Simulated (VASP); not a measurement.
# RbCo2Se2: how cutoff and mesh change the moments, part 2 of 2

How far do the magnetic moments of RbCo2Se2 depend on cutoff and mesh? The starting structure is a cell with measured lattice constants from the literature and the atomic positions of a computed structure of the Materials Project. The reference starts from ferromagnetic moments.

VASP 6.6.1.

Results so far: reference 0.88 μB on Co; a 6×6×6 mesh 0.86 μB on Co.

## Step 4: Run with a 16×16×16 mesh (continued)

Level of this step: PBEsol, spin-polarised from a ferromagnetic start; plane waves and PAW (Rb_sv, Se, Co) (VASP).

Parts of OUTCAR (step 4):

```text
  Total       -1.7191039     -1.7191039     -1.5867712      0.0000000     -0.0000000      0.0000000
  in kB      -26.5067496    -26.5067496    -24.4663210      0.0000000     -0.0000000      0.0000000
  external PRESSURE =     -25.8266067 kB  Pullay stress =       0.0000000 kB

 POSITION                                       TOTAL-FORCE (eV/Angst)
 -----------------------------------------------------------------------------------
      0.00000      0.00000      0.00000         0.000000      0.000000     -0.000000
      0.00000      0.00000      9.10148        -0.000000     -0.000000      0.194540
      0.00000      0.00000      4.77452         0.000000      0.000000     -0.194540
      1.93500      0.00000      3.46900         0.000000      0.000000     -0.000000
      0.00000      1.93500      3.46900         0.000000      0.000000     -0.000000
 -----------------------------------------------------------------------------------
    total drift:                               -0.000000      0.000000      0.000000

  FREE ENERGIE OF THE ION-ELECTRON SYSTEM (eV)
  ---------------------------------------------------
  free  energy   TOTEN  =       -26.6662140427 eV

  energy  without entropy=      -26.6681166830  energy(sigma->0) =      -26.66684826

 magnetization (x)
# of ion       s       p       d       tot
------------------------------------------
    1        0.003   0.002   0.004   0.009
    2        0.003   0.040  -0.000   0.043
    3        0.003   0.040  -0.000   0.043
    4        0.007   0.011   0.851   0.869
    5        0.007   0.011   0.851   0.869
--------------------------------------------------
tot          0.024   0.105   1.705   1.834

[... 1 part as in an earlier step ...]

[... 2 further parts left out ...]
[key lines of the parts left out:]
E-fermi :   4.9957
```

A 16×16×16 mesh: the moments inside the Co spheres have a mean size of 0.87 μB, and the cell carries 1.97 μB, with no gap.

## Step 5: Run with a cutoff of 550 eV

Against step 2 the input has ENCUT = 550.

The input, INCAR:

```
SYSTEM = RbCo2Se2
PREC = Accurate
ENCUT = 550
EDIFF = 1E-07
NELM = 200
ISMEAR = 1
SIGMA = 0.15
LREAL = .FALSE.
ALGO = Normal
GGA = PS
NBANDS = 31
ISPIN = 2
MAGMOM = 0 0 0 2.4 2.4
LMAXMIX = 4
LORBIT = 11
LWAVE = .FALSE.
LCHARG = .FALSE.
KPAR = 8
LASPH = .TRUE.
```

The input, POSCAR:

```
RbCo2Se2
1.0
   -1.9350000000      1.9350000000      6.9380000000
    1.9350000000     -1.9350000000      6.9380000000
    1.9350000000      1.9350000000     -6.9380000000
Rb Se Co
1 2 2
Direct
    0.0000000000      0.0000000000      0.0000000000
    0.6559150000      0.6559150000      0.0000000000
    0.3440850000      0.3440850000      0.0000000000
    0.2500000000      0.7500000000      0.5000000000
    0.7500000000      0.2500000000      0.5000000000
```

The input, KPOINTS:

```
Automatic mesh
0
Gamma
10 10 10
0 0 0
```

The projector-augmented-wave data sets are Rb_sv, Se and Co (PBE family, release 64).

Command:

```sh
$ mpirun -np 8 vasp_std
```

What it wrote:

```text
[... set-up lines as in an earlier step ...]
 entering main loop
       N       E                     dE             d eps       ncg     rms          rms(c)
DAV:   1     0.300407499228E+03    0.30041E+03   -0.17117E+04 12648   0.130E+03
DAV:   2     0.630714406971E-01   -0.30034E+03   -0.28225E+03 13026   0.298E+02
DAV:   3    -0.276164151673E+02   -0.27679E+02   -0.26955E+02 15434   0.103E+02
DAV:   4    -0.285828350146E+02   -0.96642E+00   -0.96171E+00 19769   0.182E+01
[...]
DAV:  15    -0.266639273127E+02   -0.85615E-06   -0.48473E-06 16924   0.159E-02    0.609E-03
DAV:  16    -0.266639275592E+02   -0.24645E-06   -0.60035E-07 16011   0.471E-03    0.226E-03
DAV:  17    -0.266639275694E+02   -0.10205E-07   -0.84316E-08 11749   0.218E-03
   1 F= -.26663928E+02 E0= -.26664149E+02  d E =0.665313E-03  mag=     1.9871
```

Elapsed: 7.1 min, on 8 MPI ranks of Intel Xeon Platinum 8488C (Sapphire Rapids), shared host; peak memory 8.3 GiB.

From OUTCAR (step 5):

```text
  Total       -1.6013768     -1.6013768     -1.4770086      0.0000000      0.0000000     -0.0000000
  in kB      -24.6915236    -24.6915236    -22.7738979      0.0000000      0.0000000     -0.0000000
  external PRESSURE =     -24.0523151 kB  Pullay stress =       0.0000000 kB

 POSITION                                       TOTAL-FORCE (eV/Angst)
 -----------------------------------------------------------------------------------
      0.00000      0.00000      0.00000        -0.000000     -0.000000      0.000000
      0.00000      0.00000      9.10148         0.000000      0.000000      0.191957
      0.00000      0.00000      4.77452         0.000000      0.000000     -0.191957
      1.93500      0.00000      3.46900        -0.000000     -0.000000      0.000000
      0.00000      1.93500      3.46900        -0.000000     -0.000000     -0.000000
 -----------------------------------------------------------------------------------
    total drift:                               -0.000000     -0.000000      0.000000

  FREE ENERGIE OF THE ION-ELECTRON SYSTEM (eV)
  ---------------------------------------------------
  free  energy   TOTEN  =       -26.6639275694 eV

  energy  without entropy=      -26.6645928825  energy(sigma->0) =      -26.66414934

 magnetization (x)
# of ion       s       p       d       tot
------------------------------------------
    1        0.003   0.002   0.004   0.009
    2        0.003   0.041  -0.000   0.044
    3        0.003   0.041  -0.000   0.044
    4        0.007   0.012   0.858   0.877
    5        0.007   0.012   0.858   0.877
--------------------------------------------------
tot          0.024   0.108   1.721   1.852

[... 1 part as in an earlier step ...]

[... 2 further parts left out ...]
[key lines of the parts left out:]
E-fermi :   4.9965
```

A cutoff of 550 eV: the moments inside the Co spheres have a mean size of 0.88 μB, and the cell carries 1.99 μB, with no gap.

## Step 6: All runs side by side

| run | mean size of the moment on Co (μB) | cell (μB) | gap on the mesh (eV) | core minutes |
| --- | --- | --- | --- | --- |
| reference | 0.88 | 1.99 | none | 19.5 |
| a 6×6×6 mesh | 0.86 | 1.94 | none | 10.1 |
| a 16×16×16 mesh | 0.87 | 1.97 | none | 96.0 |
| a cutoff of 550 eV | 0.88 | 1.99 | none | 56.7 |

Core minutes are wall time times ranks of the run shown, on a shared host.

## Step 7: What came out

```json
{
 "mean size of the moment on Co, reference": "0.88 μB",
 "mean size of the moment on Co, a 6×6×6 mesh": "0.86 μB",
 "mean size of the moment on Co, a 16×16×16 mesh": "0.87 μB",
 "mean size of the moment on Co, a cutoff of 550 eV": "0.88 μB"
}
```

The Co moment is 0.88 μB in the reference and moves most with a 6×6×6 mesh, by -0.017 μB. On finer settings it changes by -0.008 μB with a 16×16×16 mesh and +0.000 μB with a cutoff of 550 eV. The functional and the magnetic order aren't tested here. Further runs on this material are not shown.

[Lines on the potential files, build, host, timing and source positions are cut from VASP's logs without a mark.]

[Logs are printed without paths, hosts, clocks, repeated set-up lines and the standing remarks that a program may print on its own settings, such as how far it seeks lower states.]

[Hosts, paths, dates, database ids (printed as entryN), source tags and the programs' standing remarks are cut or masked in the printed files.]
